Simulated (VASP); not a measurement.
# BW2 (I4/mcm) in VASP: notebook

Runs on BW2. Level: r2SCAN. Tasks: single point.

Everything below comes from runs of VASP 6.6.1. Logs are shortened: lines on timing, memory, paths and dates and some standing lists are left out, and cuts for length are marked.

## Step 1: The cell of the first run

Symmetry: I4/mcm, No. 140, tetragonal system. The conventional cell has a = 5.525 Å, b = 5.525 Å, c = 4.856 Å, α = 90.00°, β = 90.00°, γ = 90.00°. Within 3.1 Å of B (site symmetry 422) lie 8 W at 2.38 Å and 2 B at 2.43 Å. W (site symmetry m2m) has 4 B at 2.38 Å and 11 W at 2.66 to 3.07 Å within 3.1 Å.

## Step 2: Single point, r2SCAN (uniaxial strain along c: +2.0 %, then relaxed in part)

The input, POSCAR:

```
BW2
1.0
    5.5249831338      0.0000000000      0.0000000000
    0.0000000000      5.5249831338      0.0000000000
    0.0000000000      0.0000000000      4.8561837707
B W
4 8
Direct
    0.0000000000      0.0000000000      0.2500000000
    0.0000000000      0.0000000000      0.7500000000
    0.5000000000      0.5000000000      0.7500000000
    0.5000000000      0.5000000000      0.2500000000
    0.1704335143      0.6704335143      0.0000000000
    0.3295664857      0.1704335143      0.0000000000
    0.3295664857      0.8295664857      0.5000000000
    0.1704335143      0.3295664857      0.5000000000
    0.6704335143      0.1704335143      0.5000000000
    0.8295664857      0.6704335143      0.5000000000
    0.8295664857      0.3295664857      0.0000000000
    0.6704335143      0.8295664857      0.0000000000
```

The input, INCAR.step1:

```
ALGO     = Normal         # electronic algorithm
EDIFF    = 1E-4           # SCF threshold, eV
ENCUT    = 520            # plane-wave cutoff, eV
GGA      = PE             # functional
ISMEAR   = 0              # smearing method
LASPH    = T              # aspherical terms in the spheres
LCHARG   = F              # write CHGCAR
LREAL    = F              # projectors in reciprocal space
LWAVE    = T              # write WAVECAR
NBANDS   = 74             # bands
NELM     = 80             # most SCF steps
PREC     = Accurate       # precision mode
SIGMA    = 0.1            # smearing width, eV
```

The input, INCAR.step2:

```
ALGO     = Normal         # electronic algorithm
EDIFF    = 1E-6           # SCF threshold, eV
ENCUT    = 520            # plane-wave cutoff, eV
ISIF     = 2              # what is computed and relaxed
ISMEAR   = 0              # smearing method
ISTART   = 1            
LASPH    = T              # aspherical terms in the spheres
LCHARG   = F              # write CHGCAR
LMIXTAU  = T            
LREAL    = F              # projectors in reciprocal space
LWAVE    = F              # write WAVECAR
METAGGA  = R2SCAN         # meta-GGA
NBANDS   = 74             # bands
NELM     = 80             # most SCF steps
PREC     = Accurate       # precision mode
SIGMA    = 0.1            # smearing width, eV
```

The input, KPOINTS:

```
k-points
0
Gamma
  6 6 8
```

Potentials or basis: VASP PAW PBE potentials, release 64 (B, W_sv).

Started as:

```bash
> cat potpaw_PBE.64/B/POTCAR potpaw_PBE.64/W_sv/POTCAR > POTCAR
> cp INCAR.step1 INCAR
> mpirun -np 1 vasp_std > vasp.out
> cp INCAR.step2 INCAR
> mpirun -np 1 vasp_std > vasp.out
```

OUTCAR:

```text
EDIFF = 1E-6
   ENCUT = 520
   ISIF = 2
   ISMEAR = 0
   ISTART = 1
   LASPH = T
   LREAL = F
   METAGGA = R2SCAN
   NELM = 80
   PREC = Accurate

 ion  position               nearest neighbor table
   1  0.000  0.000  0.250-   5 2.38   6 2.38   7 2.38   8 2.38   9 2.38  10 2.38  11 2.38  12 2.38

   2  0.000  0.000  0.750-   5 2.38   6 2.38   7 2.38   8 2.38   9 2.38  10 2.38  11 2.38  12 2.38

   3  0.500  0.500  0.750-   5 2.38   6 2.38   7 2.38   8 2.38   9 2.38  10 2.38  11 2.38  12 2.38

   4  0.500  0.500  0.250-   5 2.38   6 2.38   7 2.38   8 2.38   9 2.38  10 2.38  11 2.38  12 2.38

   5  0.170  0.670  0.000-   1 2.38   2 2.38   3 2.38   4 2.38  11 2.66   7 2.73   7 2.73  12 2.90
                             6 2.90   6 2.90  12 2.90   8 3.07  10 3.07  10 3.07   8 3.07
   6  0.330  0.170  0.000-   1 2.38   2 2.38   3 2.38   4 2.38  12 2.66   8 2.73   8 2.73   5 2.90
                            11 2.90   5 2.90  11 2.90   7 3.07   9 3.07   9 3.07   7 3.07
   7  0.330  0.830  0.500-   1 2.38   2 2.38   3 2.38   4 2.38   9 2.66   5 2.73   5 2.73  10 2.90
                             8 2.90   8 2.90  10 2.90   6 3.07  12 3.07  12 3.07   6 3.07
   8  0.170  0.330  0.500-   1 2.38   2 2.38   3 2.38   4 2.38  10 2.66   6 2.73   6 2.73   7 2.90
                             9 2.90   7 2.90   9 2.90   5 3.07  11 3.07  11 3.07   5 3.07
   9  0.670  0.170  0.500-   1 2.38   2 2.38   3 2.38   4 2.38   7 2.66  11 2.73  11 2.73   8 2.90
                            10 2.90  10 2.90   8 2.90   6 3.07  12 3.07  12 3.07   6 3.07
  10  0.830  0.670  0.500-   1 2.38   2 2.38   3 2.38   4 2.38   8 2.66  12 2.73  12 2.73   7 2.90
                             9 2.90   9 2.90   7 2.90  11 3.07  11 3.07   5 3.07   5 3.07
  11  0.830  0.330  0.000-   1 2.38   2 2.38   3 2.38   4 2.38   5 2.66   9 2.73   9 2.73  12 2.90
                             6 2.90  12 2.90   6 2.90  10 3.07  10 3.07   8 3.07   8 3.07
  12  0.670  0.830  0.000-   1 2.38   2 2.38   3 2.38   4 2.38   6 2.66  10 2.73  10 2.73  11 2.90
                             5 2.90  11 2.90   5 2.90   9 3.07   7 3.07   9 3.07   7 3.07

  LATTYP: Found a simple tetragonal cell.
 ALAT       =     5.5249831338
 C/A-ratio  =     0.8789499720

  Lattice vectors:

 A1 = (   5.5249831338,   0.0000000000,   0.0000000000)
 A2 = (   0.0000000000,   5.5249831338,   0.0000000000)
 A3 = (   0.0000000000,   0.0000000000,   4.8561837707)

Analysis of symmetry for initial positions (statically):
=====================================================================
 Subroutine PRICEL returns following result:

  LATTYP: Found a body centered tetragonal cell.
 ALAT       =     5.5249831338
 C/A-ratio  =     0.8789499720

  Lattice vectors:

 A1 = (  -2.7624915669,  -2.7624915669,  -2.4280918853)
 A2 = (   2.7624915669,   2.7624915669,  -2.4280918854)
 A3 = (   2.7624915669,  -2.7624915669,   2.4280918853)

   2 primitive cells build up your supercell.

 Routine SETGRP: Setting up the symmetry group for a
 simple tetragonal supercell.

 Subroutine GETGRP returns: Found 16 space group operations
 (whereof  8 operations were pure point group operations)
 out of a pool of 16 trial point group operations.

The static configuration has the point symmetry C_4h.
 The point group associated with its full space group is D_4h.

Analysis of symmetry for dynamics (positions and initial velocities):
=====================================================================
 Subroutine PRICEL returns following result:

  LATTYP: Found a body centered tetragonal cell.
 ALAT       =     5.5249831338
 C/A-ratio  =     0.8789499720

  Lattice vectors:

 A1 = (  -2.7624915669,  -2.7624915669,  -2.4280918853)
 A2 = (   2.7624915669,   2.7624915669,  -2.4280918854)
 A3 = (   2.7624915669,  -2.7624915669,   2.4280918853)

   2 primitive cells build up your supercell.

 Routine SETGRP: Setting up the symmetry group for a
 simple tetragonal supercell.

 Subroutine GETGRP returns: Found 16 space group operations
 (whereof  8 operations were pure point group operations)
 out of a pool of 16 trial point group operations.

The dynamic configuration has the point symmetry C_4h.
 The point group associated with its full space group is D_4h.

 Subroutine INISYM returns: Found 16 space group operations
 (whereof  8 operations are pure point group operations),
 and found     2 'primitive' translations

----------------------------------------------------------------------------------------

                                     Primitive cell

  volume of cell :      74.1186

  direct lattice vectors                    reciprocal lattice vectors
    -2.762491567 -2.762491567 -2.428091885    -0.000000000 -0.180996028 -0.205923014
     2.762491567  2.762491567 -2.428091885     0.180996028  0.000000000 -0.205923014
     2.762491567 -2.762491567  2.428091885     0.180996028 -0.180996028  0.000000000

  length of vectors
     4.599820596  4.599820596  4.599820596     0.274160263  0.274160263  0.255967037

  position of ions in fractional coordinates (direct lattice)
     0.750000000  0.750000000  0.000000000
     0.250000000  0.250000000  0.000000000
     0.329566486  0.170433514  0.500000000
     0.829566486  0.329566486  0.159132971
     0.670433514  0.829566486  0.500000000
     0.170433514  0.670433514  0.840867029

  ion indices of the primitive-cell ions
   primitive index   ion index
                 1           1
                 2           2
                 3           5
                 4           6
                 5           7
                 6           8

----------------------------------------------------------------------------------------

 KPOINTS: k-points

Automatic generation of k-mesh.
 Grid dimensions read from file:
 generate k-points for:    6    6    8

 Generating k-lattice:

  Cartesian coordinates                     Fractional coordinates (reciprocal lattice)
     0.030166005  0.000000000  0.000000000     0.166666667  0.000000000  0.000000000
     0.000000000  0.030166005  0.000000000     0.000000000  0.166666667  0.000000000
     0.000000000  0.000000000  0.025740377     0.000000000  0.000000000  0.125000000

  Length of vectors
     0.030166005  0.030166005  0.025740377

  Shift w.r.t. Gamma in fractional coordinates (k-lattice)
     0.000000000  0.000000000  0.000000000

 Subroutine IBZKPT returns following result:
 ===========================================

 Found     50 irreducible k-points:

 Following reciprocal coordinates:
            Coordinates               Weight
  0.000000  0.000000  0.000000      1.000000
  0.166667  0.000000  0.000000      4.000000
  0.333333  0.000000  0.000000      4.000000
  0.500000  0.000000  0.000000      2.000000
  0.166667  0.166667  0.000000      4.000000
  0.333333  0.166667  0.000000      8.000000
[... 16 lines left out ...]
  0.333333  0.000000  0.250000      8.000000
  0.500000  0.000000  0.250000      4.000000
 [... further k-points ...]
   k-points           NKPTS =     50   k-points in BZ     NKDIM =     50   number of bands    NBANDS=     74
   number of dos      NEDOS =    301   number of ions     NIONS =     12
   total plane-waves  NPLWV =  63504
   dimension x,y,z NGX =    42 NGY =   42 NGZ =   36
   dimension x,y,z NGXF=    84 NGYF=   84 NGZF=   72
   ions per type =               4   8
   NGX,Y,Z   is equivalent  to a cutoff of  12.64, 12.64, 12.32 a.u.
   NGXF,Y,Z  is equivalent  to a cutoff of  25.28, 25.28, 24.65 a.u.
 SYSTEM =  unknown system
   PREC   = accura    normal or accurate (medium, high low for compatibility)
   ISTART =      1    job   : 0-new  1-cont  2-samecut
   ICHARG =      0    charge: 1-file 2-atom 10-const
   ISPIN  =      1    spin polarized calculation?
   LNONCOLLINEAR =      F non collinear calculations
   LSORBIT =      F    spin-orbit coupling
   LASPH  =      T    aspherical Exc in radial PAW
   ENCUT  =  520.0 eV  38.22 Ry    6.18 a.u.  10.27 10.27  9.03*2*pi/ulx,y,z
   NELM   =     80;   NELMIN=  2; NELMDL=  0     # of ELM steps
   EDIFF  = 0.1E-05   stopping-criterion for ELM
   LREAL  =      F    real-space projection
   EDIFFG = 0.1E-04   stopping-criterion for IOM
   NSW    =      0    number of steps for IOM
   IBRION =     -1    ionic relax: 0-MD 1-quasi-New 2-CG
   NFREE  =      0    steps in history (QN), initial steepest desc. (CG)
   ISIF   =      2    stress and relaxation
   ISYM   =      2    0-nonsym 1-usesym 2-fastsym
   POTIM  = 0.5000    time-step for ionic-motion
   TEBEG  =    0.0;   TEEND  =   0.0 temperature during run
   PSTRESS=    0.0 pullay stress
   NELECT =     124.0000    total number of electrons
   NUPDOWN=      -1.0000    fix difference up-down
   EMIN   =  10.00;   EMAX   =-10.00  energy-range for DOS
   EFERMI =   0.00;   METHOD = LEGACY
   ISMEAR =     0;   SIGMA  =   0.10  broadening in eV -4-tet -1-fermi 0-gaus
   EFERMI_NEDOS =   21; number of points for ismear=-14 and -15
   IALGO  =     38    algorithm
   IMIX   =      4    mixing-type and parameters
     AMIX     =   0.40;   BMIX     =  1.00
     AMIX_MAG =   1.60;   BMIX_MAG =  1.00
  volume/ion in A,a.u.               =      12.35        83.36
  Fermi-wavevector in a.u.,A,eV,Ry     =   1.542516  2.914933 32.373104  2.379356
  Thomas-Fermi vector in A             =   2.648310
   LORBIT       =      0    0 simple, 1 ext, 2 COOP (PROOUT), +10 PAW based schemes
   METAGGA = R2SCAN    functional components
   LHFCALC =     F    Hartree Fock is set to
   AEXX    =    0.0000 exact exchange contribution
   IVDW    =     0    specifies the selected vdW correction
   LEPSILON=     F    determine dielectric tensor
   LRPA    =     F    only Hartree local field effects (RPA)
 non-spin polarized calculation
 Gauss-broadening in eV      SIGMA  =   0.10
  energy-cutoff  :      520.00
  volume of cell :      148.24
 maximum number of plane-waves:      4040
 NGX is ok and might be reduce to    42
   NGX = 21   NGY = 21   NGZ = 19

 number of electron     123.9999998 magnetization

 Free energy of the ion-electron system (eV)
  ---------------------------------------------------
  ext. energy  EPLUGINS =         0.00000000
  ---------------------------------------------------
  free energy    TOTEN  =      -443.23785406 eV

  energy without entropy =     -443.21621333  energy(sigma->0) =     -443.22703370

 E-fermi :  11.3267     XC(G=0): -14.9130

 val. band max:       11.3177563509   @ k =   0.3333   0.3333   0.1250
 cond. band min:      11.3280492432   @ k =   0.1667   0.1667   0.2500
 fundamental gap:      0.0102928923
 Fermi energy:        11.3266863262

 k-point     1 :       0.0000    0.0000    0.0000
  band No.  band energies     occupation
      1     -64.8596      2.00000
      2     -64.7649      2.00000
      3     -64.7649      2.00000
      4     -64.7627      2.00000
      5     -64.7585      2.00000
      6     -64.7224      2.00000
[... 66 lines left out ...]
     73      13.8808      0.00000
     74      14.5156      0.00000
[... 1769 lines left out ...]
     73      14.3510      0.00000
     74      14.3625      0.00000

 [... further k-points ...]

------------------------ aborting loop because EDIFF is reached ----------------------------------------

  FORCE on cell =-STRESS in cart. coord.  units (eV):
  Direction    XX          YY          ZZ          XY          YZ          ZX
  --------------------------------------------------------------------------------------
  -------------------------------------------------------------------------------------
  Total        0.9779056      0.9779056     -5.7617503      0.0000000      0.0000000      0.0000000
  in kB       10.5694040     10.5694040    -62.2741759      0.0000000      0.0000000      0.0000000
  external PRESSURE =     -13.7117893 kB  Pullay stress =       0.0000000 kB

 VOLUME and BASIS-vectors are now :
 -----------------------------------------------------------------------------
  energy-cutoff  :      520.00
  volume of cell :      148.24
      direct lattice vectors                 reciprocal lattice vectors
     5.524983134  0.000000000  0.000000000     0.180996028  0.000000000  0.000000000
     0.000000000  5.524983134  0.000000000     0.000000000  0.180996028  0.000000000
     0.000000000  0.000000000  4.856183771     0.000000000  0.000000000  0.205923014

 POSITION                                       TOTAL-FORCE (eV/Angst)
 -----------------------------------------------------------------------------------
      0.00000      0.00000      1.21405         0.000000     -0.000000     -0.000000
      0.00000      0.00000      3.64214         0.000000     -0.000000     -0.000000
      2.76249      2.76249      3.64214         0.000000     -0.000000     -0.000000
      2.76249      2.76249      1.21405         0.000000     -0.000000     -0.000000
      0.94164      3.70413      0.00000         0.004965      0.004965     -0.000000
      1.82085      0.94164      0.00000        -0.004965      0.004965      0.000000
      1.82085      4.58334      2.42809        -0.004965     -0.004965      0.000000
      0.94164      1.82085      2.42809         0.004965     -0.004965      0.000000
      3.70413      0.94164      2.42809         0.004965      0.004965     -0.000000
      4.58334      3.70413      2.42809        -0.004965      0.004965      0.000000
      4.58334      1.82085      0.00000        -0.004965     -0.004965     -0.000000
      3.70413      4.58334      0.00000         0.004965     -0.004965     -0.000000
 -----------------------------------------------------------------------------------
    total drift:                                0.000000      0.000000     -0.000000

  FREE ENERGIE OF THE ION-ELECTRON SYSTEM (eV)
  ---------------------------------------------------
  free  energy   TOTEN  =      -443.2378540567 eV

  energy  without entropy=     -443.2162133341  energy(sigma->0) =     -443.22703370
```

It took 25 min on 1 thread of Oxide Virtual Turin-like, shared host; peak memory 0.48 GiB.

What came out:

```
Free energy            : -443.2379 eV
Pressure               : -1.4 GPa
Largest force          : 0.007 eV/Å
Band gap on the k mesh : zero (bands 62 and 63 overlap by 0.84 eV)
```

Forces in eV/Å, atoms in the order of the input:
```
B    0.000  0.000  0.000
B    0.000  0.000  0.000
B    0.000  0.000  0.000
B    0.000  0.000  0.000
W    0.005  0.005  0.000
W   -0.005  0.005  0.000
W   -0.005 -0.005  0.000
W    0.005 -0.005  0.000
W    0.005  0.005  0.000
W   -0.005  0.005  0.000
W   -0.005 -0.005  0.000
W    0.005 -0.005  0.000
```

Caveat: the cell differs from its parent crystal (uniaxial strain along c: +2.0 %, then relaxed in part); the PAW data sets were made with another functional, which shifts forces and pressure a little; spin-orbit coupling is left out, which moves the levels of the heavy elements.

(Continued in part 2 of 3.)
